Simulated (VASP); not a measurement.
# YSc (P-6m2) in VASP: further runs

Runs on YSc. Level: PBEsol. Tasks: single point.

All numbers are computed with VASP 6.6.1; they aren't measurements. Logs are shortened: lines on timing, memory, paths and dates and some standing lists are left out, and cuts for length are marked.

**1. The cell of the first run**

It takes space group P-6m2 (No. 187, hexagonal). The conventional cell has a = 3.520 Å, b = 3.520 Å, c = 5.404 Å, α = 90.00°, β = 90.00°, γ = 120.00°. Y (site symmetry -6m2) has 6 Sc at 3.38 Å and 6 Y at 3.52 Å within 4.4 Å. Within 4.4 Å of Sc (site symmetry -6m2) lie 6 Y at 3.38 Å and 6 Sc at 3.52 Å.

**2. Single point, PBEsol**

Contents of INCAR:

```
SYSTEM = YSc
PREC = Accurate ; ENCUT = 520
EDIFF = 1E-6 ; ISMEAR = 0
SIGMA = 0.1 ; LREAL = .FALSE.
LASPH = .TRUE. ; NELM = 100
ALGO = Normal ; ISIF = 2
LWAVE = .FALSE. ; LCHARG = .TRUE.
GGA = PS ; LELF = .TRUE.
LVHAR = .TRUE. ; NBANDS = 18
```

Contents of KPOINTS:

```
regular mesh
0
G
  3 3 2
  0 0 0
```

Contents of POSCAR:

```
YSc
1.0
    3.5201660000      0.0000000000      0.0000000000
   -1.7600830000      3.0485530000      0.0000000000
    0.0000000000      0.0000000000      5.4041160000
Y Sc
1 1
Direct
    0.0000000000      0.0000000000      0.0000000000
    0.3333333333      0.6666666667      0.5000000000
```

Potentials or basis: VASP PAW PBE potentials, release 64 (Y_sv, Sc_sv).

Launch:

```console
$ cat potpaw_PBE.64/Y_sv/POTCAR potpaw_PBE.64/Sc_sv/POTCAR > POTCAR
$ mpirun -np 1 vasp_std > vasp.out
```

OUTCAR:

```text
SYSTEM = YSc
   PREC = Accurate
   ENCUT = 520
   EDIFF = 1E-6
   ISMEAR = 0
   LREAL = .FALSE.
   LASPH = .TRUE.
   NELM = 100
   ISIF = 2
   GGA = PS

 ion  position               nearest neighbor table
   1  0.000  0.000  0.000-   2 3.38   2 3.38   2 3.38   2 3.38   2 3.38   2 3.38
   2  0.333  0.667  0.500-   1 3.38   1 3.38   1 3.38   1 3.38   1 3.38   1 3.38

  LATTYP: Found a hexagonal cell.
 ALAT       =     3.5201660000
 C/A-ratio  =     1.5351878292

  Lattice vectors:

 A1 = (   3.5201660000,   0.0000000000,   0.0000000000)
 A2 = (  -1.7600830000,   3.0485530000,   0.0000000000)
 A3 = (   0.0000000000,   0.0000000000,   5.4041160000)

Analysis of symmetry for initial positions (statically):
=====================================================================
 Subroutine PRICEL returns:
 Original cell was already a primitive cell.

 Routine SETGRP: Setting up the symmetry group for a
 hexagonal supercell.

 Subroutine GETGRP returns: Found 12 space group operations
 (whereof 12 operations were pure point group operations)
 out of a pool of 24 trial point group operations.

The static configuration has the point symmetry D_3h.

Analysis of symmetry for dynamics (positions and initial velocities):
=====================================================================
 Subroutine PRICEL returns:
 Original cell was already a primitive cell.

 Routine SETGRP: Setting up the symmetry group for a
 hexagonal supercell.

 Subroutine GETGRP returns: Found 12 space group operations
 (whereof 12 operations were pure point group operations)
 out of a pool of 24 trial point group operations.

The dynamic configuration has the point symmetry D_3h.

 Subroutine INISYM returns: Found 12 space group operations
 (whereof 12 operations are pure point group operations),
 and found     1 'primitive' translations

----------------------------------------------------------------------------------------

                                     Primitive cell

  volume of cell :      57.9938

  direct lattice vectors                    reciprocal lattice vectors
     3.520166000  0.000000000  0.000000000     0.284077512  0.164012238  0.000000000
    -1.760083000  3.048553000  0.000000000     0.000000000  0.328024476  0.000000000
     0.000000000  0.000000000  5.404116000     0.000000000  0.000000000  0.185044140

  length of vectors
     3.520166000  3.520165843  5.404116000     0.328024461  0.328024476  0.185044140

  position of ions in fractional coordinates (direct lattice)
     0.000000000  0.000000000  0.000000000
     0.333333333  0.666666667  0.500000000

  ion indices of the primitive-cell ions
   primitive index   ion index
                 1           1
                 2           2

----------------------------------------------------------------------------------------

 KPOINTS: regular mesh

Automatic generation of k-mesh.
 Grid dimensions read from file:
 generate k-points for:    3    3    2

 Generating k-lattice:

  Cartesian coordinates                     Fractional coordinates (reciprocal lattice)
     0.094692504  0.054670746  0.000000000     0.333333333  0.000000000  0.000000000
     0.000000000  0.109341492  0.000000000     0.000000000  0.333333333  0.000000000
     0.000000000  0.000000000  0.092522070     0.000000000  0.000000000  0.500000000

  Length of vectors
     0.109341487  0.109341492  0.092522070

  Shift w.r.t. Gamma in fractional coordinates (k-lattice)
     0.000000000  0.000000000  0.000000000

 Subroutine IBZKPT returns following result:
 ===========================================

 Found      6 irreducible k-points:

 Following reciprocal coordinates:
            Coordinates               Weight
  0.000000  0.000000  0.000000      1.000000
  0.333333 -0.000000  0.000000      6.000000
  0.333333  0.333333  0.000000      2.000000
  0.000000  0.000000  0.500000      1.000000
  0.333333 -0.000000  0.500000      6.000000
  0.333333  0.333333  0.500000      2.000000
   k-points           NKPTS =      6   k-points in BZ     NKDIM =      6   number of bands    NBANDS=     18
   number of dos      NEDOS =    301   number of ions     NIONS =      2
   total plane-waves  NPLWV =  31360
   dimension x,y,z NGX =    28 NGY =   28 NGZ =   40
   dimension x,y,z NGXF=    56 NGYF=   56 NGZF=   80
   ions per type =               1   1
   NGX,Y,Z   is equivalent  to a cutoff of  13.22, 13.22, 12.31 a.u.
   NGXF,Y,Z  is equivalent  to a cutoff of  26.45, 26.45, 24.61 a.u.
 SYSTEM =  YSc
   PREC   = accura    normal or accurate (medium, high low for compatibility)
   ISTART =      0    job   : 0-new  1-cont  2-samecut
   ICHARG =      2    charge: 1-file 2-atom 10-const
   ISPIN  =      1    spin polarized calculation?
   LNONCOLLINEAR =      F non collinear calculations
   LSORBIT =      F    spin-orbit coupling
   LASPH  =      T    aspherical Exc in radial PAW
   ENCUT  =  520.0 eV  38.22 Ry    6.18 a.u.   6.55  6.55 10.05*2*pi/ulx,y,z
   NELM   =    100;   NELMIN=  2; NELMDL= -5     # of ELM steps
   EDIFF  = 0.1E-05   stopping-criterion for ELM
   LREAL  =      F    real-space projection
   EDIFFG = 0.1E-04   stopping-criterion for IOM
   NSW    =      0    number of steps for IOM
   IBRION =     -1    ionic relax: 0-MD 1-quasi-New 2-CG
   NFREE  =      0    steps in history (QN), initial steepest desc. (CG)
   ISIF   =      2    stress and relaxation
   ISYM   =      2    0-nonsym 1-usesym 2-fastsym
   POTIM  = 0.5000    time-step for ionic-motion
   TEBEG  =    0.0;   TEEND  =   0.0 temperature during run
   PSTRESS=    0.0 pullay stress
   NELECT =      22.0000    total number of electrons
   NUPDOWN=      -1.0000    fix difference up-down
   EMIN   =  10.00;   EMAX   =-10.00  energy-range for DOS
   EFERMI =   0.00;   METHOD = LEGACY
   ISMEAR =     0;   SIGMA  =   0.10  broadening in eV -4-tet -1-fermi 0-gaus
   EFERMI_NEDOS =   21; number of points for ismear=-14 and -15
   IALGO  =     38    algorithm
   IMIX   =      4    mixing-type and parameters
     AMIX     =   0.40;   BMIX     =  1.00
     AMIX_MAG =   1.60;   BMIX_MAG =  1.00
  volume/ion in A,a.u.               =      29.00       195.68
  Fermi-wavevector in a.u.,A,eV,Ry     =   1.185101  2.239515 19.108884  1.404463
  Thomas-Fermi vector in A             =   2.321301
   LORBIT       =      0    0 simple, 1 ext, 2 COOP (PROOUT), +10 PAW based schemes
   GGA     = PS    functional components
   LHFCALC =     F    Hartree Fock is set to
   AEXX    =    0.0000 exact exchange contribution
   IVDW    =     0    specifies the selected vdW correction
   LEPSILON=     F    determine dielectric tensor
   LRPA    =     F    only Hartree local field effects (RPA)
 non-spin polarized calculation
 Gauss-broadening in eV      SIGMA  =   0.10
  energy-cutoff  :      520.00
  volume of cell :       57.99
 maximum number of plane-waves:      1604
 NGX is ok and might be reduce to    28
   NGX = 13   NGY = 13   NGZ = 21

 number of electron      22.0000002 magnetization

 Free energy of the ion-electron system (eV)
  ---------------------------------------------------
  ext. energy  EPLUGINS =         0.00000000
  ---------------------------------------------------
  free energy    TOTEN  =       -13.20407930 eV

  energy without entropy =      -13.16893625  energy(sigma->0) =      -13.18650778

 E-fermi :   3.1845     XC(G=0):  -9.6902

 val. band max:        3.0515578650   @ k =   0.3333   0.3333   0.5000
 cond. band min:       3.1868004449   @ k =   0.3333  -0.0000   0.0000
 fundamental gap:      0.1352425799
 Fermi energy:         3.1844816224

 k-point     1 :       0.0000    0.0000    0.0000
  band No.  band energies     occupation
      1     -46.3155      2.00000
      2     -39.1968      2.00000
      3     -25.0116      2.00000
      4     -24.9656      2.00000
      5     -24.9656      2.00000
      6     -19.2156      2.00000
[... 10 lines left out ...]
     17       5.4009      0.00000
     18       5.4009      0.00000

 k-point     2 :       0.3333   -0.0000    0.0000
  band No.  band energies     occupation
      1     -46.3041      2.00000
      2     -39.1555      2.00000
      3     -25.0728      2.00000
      4     -24.9919      2.00000
      5     -24.9916      2.00000
      6     -19.3668      2.00000
[... 10 lines left out ...]
     17       6.5184      0.00000
     18       7.4820      0.00000

 k-point     3 :       0.3333    0.3333    0.0000
  band No.  band energies     occupation
      1     -46.2984      2.00000
      2     -39.1347      2.00000
      3     -25.0661      2.00000
      4     -25.0648      2.00000
      5     -24.9820      2.00000
      6     -19.3404      2.00000
[... 10 lines left out ...]
     17       6.9675      0.00000
     18       7.3872      0.00000

 k-point     4 :       0.0000    0.0000    0.5000
  band No.  band energies     occupation
      1     -46.3155      2.00000
      2     -39.1972      2.00000
      3     -25.0044      2.00000
      4     -24.9655      2.00000
      5     -24.9655      2.00000
      6     -19.2372      2.00000
[... 10 lines left out ...]
     17       6.4356      0.00000
     18       6.4356      0.00000

 k-point     5 :       0.3333   -0.0000    0.5000
  band No.  band energies     occupation
      1     -46.3041      2.00000
      2     -39.1556      2.00000
      3     -25.0745      2.00000
      4     -24.9914      2.00000
      5     -24.9913      2.00000
      6     -19.3620      2.00000
[... 10 lines left out ...]
     17       6.8858      0.00000
     18       7.2289      0.00000

 k-point     6 :       0.3333    0.3333    0.5000
  band No.  band energies     occupation
      1     -46.2984      2.00000
      2     -39.1346      2.00000
      3     -25.0687      2.00000
      4     -25.0642      2.00000
      5     -24.9849      2.00000
      6     -19.3330      2.00000
[... 10 lines left out ...]
     17       6.4361      0.00000
     18       7.6607      0.00000

------------------------ aborting loop because EDIFF is reached ----------------------------------------

  FORCE on cell =-STRESS in cart. coord.  units (eV):
  Direction    XX          YY          ZZ          XY          YZ          ZX
  --------------------------------------------------------------------------------------
  -------------------------------------------------------------------------------------
  Total       -1.1079053     -1.1079052     -1.0331630      0.0000000     -0.0000000     -0.0000000
  in kB      -30.6077694    -30.6077658    -28.5428841      0.0000000     -0.0000000     -0.0000000
  external PRESSURE =     -29.9194731 kB  Pullay stress =       0.0000000 kB

 VOLUME and BASIS-vectors are now :
 -----------------------------------------------------------------------------
  energy-cutoff  :      520.00
  volume of cell :       57.99
      direct lattice vectors                 reciprocal lattice vectors
     3.520166000  0.000000000  0.000000000     0.284077512  0.164012238  0.000000000
    -1.760083000  3.048553000  0.000000000     0.000000000  0.328024476  0.000000000
     0.000000000  0.000000000  5.404116000     0.000000000  0.000000000  0.185044140

 POSITION                                       TOTAL-FORCE (eV/Angst)
 -----------------------------------------------------------------------------------
      0.00000      0.00000      0.00000         0.000000     -0.000000      0.000000
     -0.00000      2.03237      2.70206        -0.000000      0.000000      0.000000
 -----------------------------------------------------------------------------------
    total drift:                                0.000000      0.000000     -0.000000

  FREE ENERGIE OF THE ION-ELECTRON SYSTEM (eV)
  ---------------------------------------------------
  free  energy   TOTEN  =       -13.2040793024 eV

  energy  without entropy=      -13.1689362510  energy(sigma->0) =      -13.18650778
```

Wall time 17 s (1 thread of Intel Xeon 8259CL, shared host); peak memory 0.18 GiB.

What came out:

| Quantity | Value |
| --- | --- |
| Free energy | -13.2041 eV |
| Pressure | -3.0 GPa |
| Band gap on the k mesh | zero (bands 11 and 12 overlap by 1.46 eV) |

Levels at points of the mesh, in eV from the Fermi level:
```tsv
k point	band 8	band 9	band 10	band 11	band 12	band 13
(0.00, 0.00, 0.00)	-22.15	-4.93	-1.81	0.87	1.41	1.41
(0.00, 0.00, 0.50)	-22.15	-3.48	-3.33	0.90	1.01	1.29
```

Caveat: the k points lie up to 0.69 Å⁻¹ apart, too coarse for converged energies and pressures of a metal; the PAW data sets were made with another functional, which shifts forces and pressure a little.

**3. Single point, PBEsol**

Contents of INCAR:

```
PREC = Accurate ; ENCUT = 520
EDIFF = 1E-6 ; ISMEAR = 0
SIGMA = 0.1 ; LREAL = False
LASPH = True ; NELM = 80
ALGO = Normal ; ISIF = 2
LWAVE = False ; LCHARG = False
GGA = PS ; NBANDS = 18
```

Contents of KPOINTS:

```
regular mesh
0
Gamma
  5 5 3
```

POSCAR is that of step 2.

Potentials or basis: VASP PAW PBE potentials, release 64 (Y_sv, Sc_sv).

Launch:

```console
$ cat potpaw_PBE.64/Y_sv/POTCAR potpaw_PBE.64/Sc_sv/POTCAR > POTCAR
$ mpirun -np 1 vasp_std > vasp.out
```

It took 23 s on 1 thread of Intel Xeon 8259CL, shared host; peak memory 0.19 GiB.

Results (log left out):

```yaml
Free_energy: -13.2862 eV
Pressure: -2.4 GPa
Band_gap_on_the_k_mesh: zero (bands 11 and 12 overlap by 1.33 eV)
```

Stress tensor (GPa, compression positive):
```
-2.08  0.00  0.00
 0.00 -2.08  0.00
 0.00  0.00 -3.03
```

Levels at points of the mesh, in eV from the Fermi level:
```csv
k point,band 9,band 10,band 11,band 12,band 13,band 14
"(0.00, 0.00, 0.00)",-4.84,-1.70,0.91,1.51,1.51,1.92
```

Caveat: the k points lie up to 0.41 Å⁻¹ apart, too coarse for converged energies and pressures of a metal; the PAW data sets were made with another functional, which shifts forces and pressure a little.

**4. Single point, PBEsol**

Contents of INCAR:

```
PREC = Accurate ; ENCUT = 520
EDIFF = 1E-7 ; ISMEAR = 0
SIGMA = 0.1 ; LREAL = F
LASPH = T ; NELM = 60
ALGO = Normal ; ISIF = 2
LWAVE = F ; LCHARG = T
GGA = PS ; LELF = T
LVHAR = T ; NBANDS = 18
```

Contents of KPOINTS:

```
regular mesh
0
Gamma
  6 6 4
```

POSCAR is that of step 3.

Potentials or basis: VASP PAW PBE potentials, release 64 (Y_sv, Sc_sv).

Launch:

```console
$ cat potpaw_PBE.64/Y_sv/POTCAR potpaw_PBE.64/Sc_sv/POTCAR > POTCAR
$ mpirun -np 1 vasp_std > vasp.out
```

OUTCAR:

```text
PREC = Accurate
   ENCUT = 520
   EDIFF = 1E-7
   ISMEAR = 0
   LREAL = F
   LASPH = T
   NELM = 60
   ISIF = 2
   GGA = PS

 ion  position               nearest neighbor table
   1  0.000  0.000  0.000-   2 3.38   2 3.38   2 3.38   2 3.38   2 3.38   2 3.38
   2  0.333  0.667  0.500-   1 3.38   1 3.38   1 3.38   1 3.38   1 3.38   1 3.38

  LATTYP: Found a hexagonal cell.
 ALAT       =     3.5201660000
 C/A-ratio  =     1.5351878292

  Lattice vectors:
[... 622 lines left out ...]
     18       7.6369      0.00000

------------------------ aborting loop because EDIFF is reached ----------------------------------------

  FORCE on cell =-STRESS in cart. coord.  units (eV):
  Direction    XX          YY          ZZ          XY          YZ          ZX
  --------------------------------------------------------------------------------------
  -------------------------------------------------------------------------------------
  Total       -0.8965510     -0.8965509     -0.8810931      0.0000000      0.0000000      0.0000000
  in kB      -24.7687459    -24.7687429    -24.3416969      0.0000000      0.0000000      0.0000000
  external PRESSURE =     -24.6263952 kB  Pullay stress =       0.0000000 kB

 VOLUME and BASIS-vectors are now :
 -----------------------------------------------------------------------------
  energy-cutoff  :      520.00
  volume of cell :       57.99
      direct lattice vectors                 reciprocal lattice vectors
     3.520166000  0.000000000  0.000000000     0.284077512  0.164012238  0.000000000
    -1.760083000  3.048553000  0.000000000     0.000000000  0.328024476  0.000000000
     0.000000000  0.000000000  5.404116000     0.000000000  0.000000000  0.185044140

 POSITION                                       TOTAL-FORCE (eV/Angst)
 -----------------------------------------------------------------------------------
      0.00000      0.00000      0.00000        -0.000000      0.000000      0.000000
     -0.00000      2.03237      2.70206         0.000000     -0.000000      0.000000
 -----------------------------------------------------------------------------------
    total drift:                                0.000000      0.000000     -0.000000

  FREE ENERGIE OF THE ION-ELECTRON SYSTEM (eV)
  ---------------------------------------------------
  free  energy   TOTEN  =       -13.3301993931 eV

  energy  without entropy=      -13.3129720377  energy(sigma->0) =      -13.32158572
```

OSZICAR:

```text
N       E                     dE             d eps       ncg     rms          rms(c)
DAV:   1     0.209814855140E+03    0.20981E+03   -0.11293E+04   756   0.123E+03
DAV:   2    -0.313470322417E+01   -0.21295E+03   -0.21016E+03   756   0.382E+02
DAV:   3    -0.140536740298E+02   -0.10919E+02   -0.10562E+02  1182   0.864E+01
DAV:   4    -0.145636016879E+02   -0.50993E+00   -0.50691E+00  1230   0.165E+01
DAV:   5    -0.145746370500E+02   -0.11035E-01   -0.11030E-01  1136   0.202E+00    0.297E+01
DAV:   6    -0.136293461331E+02    0.94529E+00   -0.72197E+00  1134   0.171E+01    0.102E+01
DAV:   7    -0.135513035446E+02    0.78043E-01   -0.56424E+00  1124   0.782E+00    0.127E+01
DAV:   8    -0.133381688645E+02    0.21313E+00   -0.16208E+00  1140   0.744E+00    0.233E+00
DAV:   9    -0.133438633705E+02   -0.56945E-02   -0.19633E-01  1100   0.371E+00    0.810E-01
DAV:  10    -0.133302061475E+02    0.13657E-01   -0.10270E-01  1118   0.162E+00    0.155E-01
DAV:  11    -0.133302058295E+02    0.31798E-06   -0.16146E-03  1086   0.270E-01    0.715E-02
DAV:  12    -0.133301976208E+02    0.82087E-05   -0.82565E-05  1140   0.492E-02    0.421E-02
DAV:  13    -0.133301995657E+02   -0.19449E-05   -0.12993E-05  1010   0.275E-02    0.487E-03
DAV:  14    -0.133301996321E+02   -0.66389E-07   -0.10218E-06  1112   0.938E-03    0.469E-03
DAV:  15    -0.133301993938E+02    0.23832E-06   -0.40199E-07   934   0.600E-03    0.457E-04
DAV:  16    -0.133301993931E+02    0.68258E-09   -0.27098E-08   480   0.191E-03
   1 F= -.13330199E+02 E0= -.13321586E+02  d E =-.172274E-01
```

stdout:

```text
POSCAR found type information on POSCAR Y Sc
 POSCAR found :  2 types and       2 ions
 scaLAPACK will be used
 -----------------------------------------------------------------------------
|                                                                             |
|                                                                             |
|     You enforced a specific xc type in the INCAR file but a different       |
|     I HOPE YOU KNOW WHAT YOU ARE DOING!                                     |
|                                                                             |
 -----------------------------------------------------------------------------

 LDA part: xc-table for (Slater+PW92), standard interpolation
 POSCAR, INCAR and KPOINTS ok, starting setup
 FFT: planning ... GRIDC
 FFT: planning ... GRID_SOFT
 FFT: planning ... GRID
 WAVECAR not read
 entering main loop
```

It took 50 s on 1 thread of Intel Xeon 8259CL, shared host; peak memory 0.2 GiB.

Results:

| Item | Value |
| --- | --- |
| Free energy | -13.3302 eV |
| Pressure | -2.5 GPa |
| Band gap on the k mesh | zero (bands 11 and 12 overlap by 1.45 eV) |

Levels at points of the mesh, in eV from the Fermi level:
| k point | band 8 | band 9 | band 10 | band 11 | band 12 | band 13 | band 14 | band 15 |
| --- | --- | --- | --- | --- | --- | --- | --- | --- |
| (0.00, 0.00, 0.00) | -22.14 | -4.91 | -1.78 | 0.86 | 1.43 | 1.43 | 1.87 | 2.09 |
| (0.50, 0.00, 0.00) | -22.26 | -1.80 | -1.09 | -0.79 | -0.33 | 1.18 | 1.29 | 1.89 |
| (0.00, 0.00, 0.50) | -22.14 | -3.47 | -3.31 | 0.87 | 1.03 | 1.30 | 1.30 | 1.47 |
| (0.50, 0.00, 0.50) | -22.26 | -1.73 | -1.57 | 0.03 | 0.09 | 0.98 | 1.60 | 1.94 |

Caveat: the PAW data sets were made with another functional, which shifts forces and pressure a little.

(Part 1 of 2 ends here.)
